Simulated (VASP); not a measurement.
# TiMo3 (Immm) in VASP: a series of runs

TiMo3 is run at these levels: PBEsol; tasks: single point.

Everything below comes from runs of VASP 6.6.1. Logs are shortened: lines on timing, memory, paths and dates and some standing lists are left out, and cuts for length are marked.

## (1) The cell of the first run

The structure is orthorhombic, space group Immm (No. 71). The conventional cell has a = 3.186 Å, b = 4.450 Å, c = 9.009 Å, α = 90.00°, β = 90.00°, γ = 90.00°. Mo (site symmetry mmm) has 10 Mo at 2.71 to 3.21 Å and 4 Ti at 2.74 Å within 3.6 Å. Within 3.6 Å of Mo (site symmetry mm2) lie 10 Mo at 2.71 to 3.21 Å and 4 Ti at 2.81 to 3.12 Å. Ti (site symmetry mmm) has 12 Mo at 2.74 to 3.12 Å and 2 Ti at 3.19 Å within 3.6 Å.

## (2) Single point, PBEsol (15.97 Å³/atom)

The input, INCAR:

```
SYSTEM = TiMo3
PREC = Accurate
ENCUT = 520
EDIFF = 1E-6
ISMEAR = -1
SIGMA = 0.05
LREAL = .FALSE.
LASPH = .TRUE.
NELM = 100
ALGO = Fast
ISIF = 2
LWAVE = .FALSE.
LCHARG = .FALSE.
GGA = PS
NBANDS = 35
```

The input, KPOINTS:

```
Automatic mesh
0
G
  10 10 10
  0 0 0
```

The input, POSCAR:

```
TiMo3
1.0
   -1.5930861182      2.2251572060      4.5047130380
    1.5930861182     -2.2251572060      4.5047130380
    1.5930861182      2.2251572060     -4.5047130380
Mo Ti
3 1
Direct
    0.0000000000      0.5000000000      0.5000000000
    0.2434091200      0.2434091200      0.0000000000
    0.7565908800      0.7565908800      0.0000000000
    0.5000000000      0.0000000000      0.5000000000
```

Potentials or basis: VASP PAW PBE potentials, release 64 (Mo_sv, Ti_sv).

On the command line:

```sh
cat potpaw_PBE.64/Mo_sv/POTCAR potpaw_PBE.64/Ti_sv/POTCAR > POTCAR
mpirun -np 1 vasp_std > vasp.out
```

OUTCAR:

```text
SYSTEM = TiMo3
   PREC = Accurate
   ENCUT = 520
   EDIFF = 1E-6
   ISMEAR = -1
   LREAL = .FALSE.
   LASPH = .TRUE.
   NELM = 100
   ISIF = 2
   GGA = PS

 ion  position               nearest neighbor table
   1  0.000  0.500  0.500-   2 2.71   3 2.71   2 2.71   3 2.71   4 2.74   4 2.74   4 2.74   4 2.74
                             2 3.21   3 3.21   2 3.21   3 3.21
   2  0.243  0.243  0.000-   1 2.71   1 2.71   3 2.74   3 2.74   3 2.74   3 2.74   4 2.81   4 2.81
                             4 3.12   4 3.12   1 3.21   1 3.21
   3  0.757  0.757  0.000-   1 2.71   1 2.71   2 2.74   2 2.74   2 2.74   2 2.74   4 2.81   4 2.81
                             4 3.12   4 3.12   1 3.21   1 3.21
   4  0.500  0.000  0.500-   1 2.74   1 2.74   1 2.74   1 2.74   3 2.81   2 2.81   2 2.81   3 2.81
                             2 3.12   2 3.12   3 3.12   3 3.12

  LATTYP: Found a body centered orthorhombic cell.
 ALAT       =     3.1861722364
 B/A-ratio  =     1.3967588949
 C/A-ratio  =     2.8276644850

  Lattice vectors:

 A1 = (  -1.5930861182,   2.2251572060,   4.5047130380)
 A2 = (   1.5930861182,  -2.2251572060,   4.5047130380)
 A3 = (   1.5930861182,   2.2251572060,  -4.5047130380)

Analysis of symmetry for initial positions (statically):
=====================================================================
 Subroutine PRICEL returns:
 Original cell was already a primitive cell.

 Routine SETGRP: Setting up the symmetry group for a
 body centered orthorhombic supercell.

 Subroutine GETGRP returns: Found  8 space group operations
 (whereof  8 operations were pure point group operations)
 out of a pool of  8 trial point group operations.

The static configuration has the point symmetry D_2h.

Analysis of symmetry for dynamics (positions and initial velocities):
=====================================================================
 Subroutine PRICEL returns:
 Original cell was already a primitive cell.

 Routine SETGRP: Setting up the symmetry group for a
 body centered orthorhombic supercell.

 Subroutine GETGRP returns: Found  8 space group operations
 (whereof  8 operations were pure point group operations)
 out of a pool of  8 trial point group operations.

The dynamic configuration has the point symmetry D_2h.

 Subroutine INISYM returns: Found  8 space group operations
 (whereof  8 operations are pure point group operations),
 and found     1 'primitive' translations

----------------------------------------------------------------------------------------
[... 92 lines left out ...]
   LNONCOLLINEAR =      F non collinear calculations
   LSORBIT =      F    spin-orbit coupling
   LASPH  =      T    aspherical Exc in radial PAW
   ENCUT  =  520.0 eV  38.22 Ry    6.18 a.u.   9.80  9.80  9.80*2*pi/ulx,y,z
   NELM   =    100;   NELMIN=  2; NELMDL= -5     # of ELM steps
   EDIFF  = 0.1E-05   stopping-criterion for ELM
   LREAL  =      F    real-space projection
   EDIFFG = 0.1E-04   stopping-criterion for IOM
   NSW    =      0    number of steps for IOM
   IBRION =     -1    ionic relax: 0-MD 1-quasi-New 2-CG
   NFREE  =      0    steps in history (QN), initial steepest desc. (CG)
   ISIF   =      2    stress and relaxation
   ISYM   =      2    0-nonsym 1-usesym 2-fastsym
   POTIM  = 0.5000    time-step for ionic-motion
   TEBEG  =    0.0;   TEEND  =   0.0 temperature during run
   PSTRESS=    0.0 pullay stress
   NELECT =      54.0000    total number of electrons
   NUPDOWN=      -1.0000    fix difference up-down
   EMIN   =  10.00;   EMAX   =-10.00  energy-range for DOS
   EFERMI =   0.00;   METHOD = LEGACY
   ISMEAR =    -1;   SIGMA  =   0.05  broadening in eV -4-tet -1-fermi 0-gaus
   EFERMI_NEDOS =   21; number of points for ismear=-14 and -15
   IALGO  =     68    algorithm
   IMIX   =      4    mixing-type and parameters
     AMIX     =   0.40;   BMIX     =  1.00
     AMIX_MAG =   1.60;   BMIX_MAG =  1.00
  volume/ion in A,a.u.               =      15.97       107.76
  Fermi-wavevector in a.u.,A,eV,Ry     =   1.547974  2.925247 32.602610  2.396224
  Thomas-Fermi vector in A             =   2.652991
   LORBIT       =      0    0 simple, 1 ext, 2 COOP (PROOUT), +10 PAW based schemes
   GGA     = PS    functional components
   LHFCALC =     F    Hartree Fock is set to
   AEXX    =    0.0000 exact exchange contribution
   IVDW    =     0    specifies the selected vdW correction
   LEPSILON=     F    determine dielectric tensor
   LRPA    =     F    only Hartree local field effects (RPA)
 non-spin polarized calculation
 RMM-DIIS sequential band-by-band and
  energy-cutoff  :      520.00
  volume of cell :       63.87
 maximum number of plane-waves:      1737
   NGX = 19   NGY = 19   NGZ = 19

 number of electron      54.0000003 magnetization

 Free energy of the ion-electron system (eV)
  ---------------------------------------------------
  ext. energy  EPLUGINS =         0.00000000
  ---------------------------------------------------
  free energy    TOTEN  =       -44.19210622 eV

  energy without entropy =      -44.17045585  energy(sigma->0) =      -44.18128103

 E-fermi :  10.9405     XC(G=0): -13.0673

 val. band max:       10.9356308424   @ k =  -0.2000   0.2000   0.1000
 cond. band min:      10.9476436631   @ k =   0.4000  -0.3000   0.3000
 fundamental gap:      0.0120128207
 Fermi energy:        10.9404846934

 k-point     1 :       0.0000    0.0000    0.0000
  band No.  band energies     occupation
      1     -49.6714      2.00000
      2     -49.4263      2.00000
      3     -49.2962      2.00000
      4     -45.2410      2.00000
      5     -24.2396      2.00000
      6     -24.1844      2.00000
[... 901 lines left out ...]
     34      13.4186      0.00000
     35      14.3062      0.00000

 [... further k-points ...]
[... 5 lines left out ...]
  --------------------------------------------------------------------------------------
  -------------------------------------------------------------------------------------
  Total       -3.9194347     -3.5826919     -3.6977357     -0.0000000      0.0000000      0.0000000
  in kB      -98.3120926    -89.8654942    -92.7511654     -0.0000000      0.0000000      0.0000000
  external PRESSURE =     -93.6429174 kB  Pullay stress =       0.0000000 kB

 VOLUME and BASIS-vectors are now :
 -----------------------------------------------------------------------------
  energy-cutoff  :      520.00
  volume of cell :       63.87
      direct lattice vectors                 reciprocal lattice vectors
    -1.593086118  2.225157206  4.504713038     0.000000000  0.224703225  0.110994862
     1.593086118 -2.225157206  4.504713038     0.313856228  0.000000000  0.110994862
     1.593086118  2.225157206 -4.504713038     0.313856228  0.224703225  0.000000000

 POSITION                                       TOTAL-FORCE (eV/Angst)
 -----------------------------------------------------------------------------------
      1.59309      0.00000      0.00000        -0.000000      0.000000      0.000000
      0.00000      0.00000      2.19298        -0.000000     -0.000000     -0.022525
      0.00000      0.00000      6.81645         0.000000      0.000000      0.022525
      0.00000      2.22516      0.00000        -0.000000      0.000000      0.000000
 -----------------------------------------------------------------------------------
    total drift:                                0.000000     -0.000000     -0.000000

  FREE ENERGIE OF THE ION-ELECTRON SYSTEM (eV)
  ---------------------------------------------------
  free  energy   TOTEN  =       -44.1921062213 eV

  energy  without entropy=      -44.1704558467  energy(sigma->0) =      -44.18128103
```

OSZICAR:

```text
N       E                     dE             d eps       ncg     rms          rms(c)
DAV:   1     0.742460590624E+03    0.74246E+03   -0.31543E+04 11970   0.175E+03
DAV:   2     0.314829474718E+01   -0.73931E+03   -0.72364E+03 12466   0.555E+02
DAV:   3    -0.456308623285E+02   -0.48779E+02   -0.46945E+02 18993   0.132E+02
[... 18 lines left out ...]
RMM:  22    -0.441920997020E+02   -0.48162E-05   -0.46216E-05 16834   0.244E-02    0.981E-03
RMM:  23    -0.441921023706E+02   -0.26686E-05   -0.26650E-05 15127   0.183E-02    0.622E-03
RMM:  24    -0.441921042906E+02   -0.19200E-05   -0.20021E-05 14161   0.153E-02    0.418E-03
RMM:  25    -0.441921053940E+02   -0.11035E-05   -0.13053E-05 14385   0.136E-02    0.170E-03
RMM:  26    -0.441921062213E+02   -0.82727E-06   -0.91796E-06 12194   0.107E-02
   1 F= -.44192106E+02 E0= -.44181281E+02  d E =-.216504E-01
```

It took 9.9 min on 1 thread of Intel Xeon 6975P-C (Granite Rapids), shared host; peak memory 0.47 GiB.

What came out:

```
Free energy            : -44.1921 eV
Pressure               : -9.4 GPa
Largest force          : 0.023 eV/Å
Band gap on the k mesh : zero (bands 27 and 28 overlap by 2.30 eV)
```

Forces on the atoms (eV/Å):
```
Mo   0.000  0.000  0.000
Mo   0.000  0.000 -0.023
Mo   0.000  0.000  0.023
Ti   0.000  0.000  0.000
```

Stress tensor (GPa, compression positive):
```
-9.83  0.00  0.00
 0.00 -8.99  0.00
 0.00  0.00 -9.28
```

Caveat: the cell stands under tension; the PAW data sets were made with another functional, which shifts forces and pressure a little.

(Part 1 of 2 ends here.)
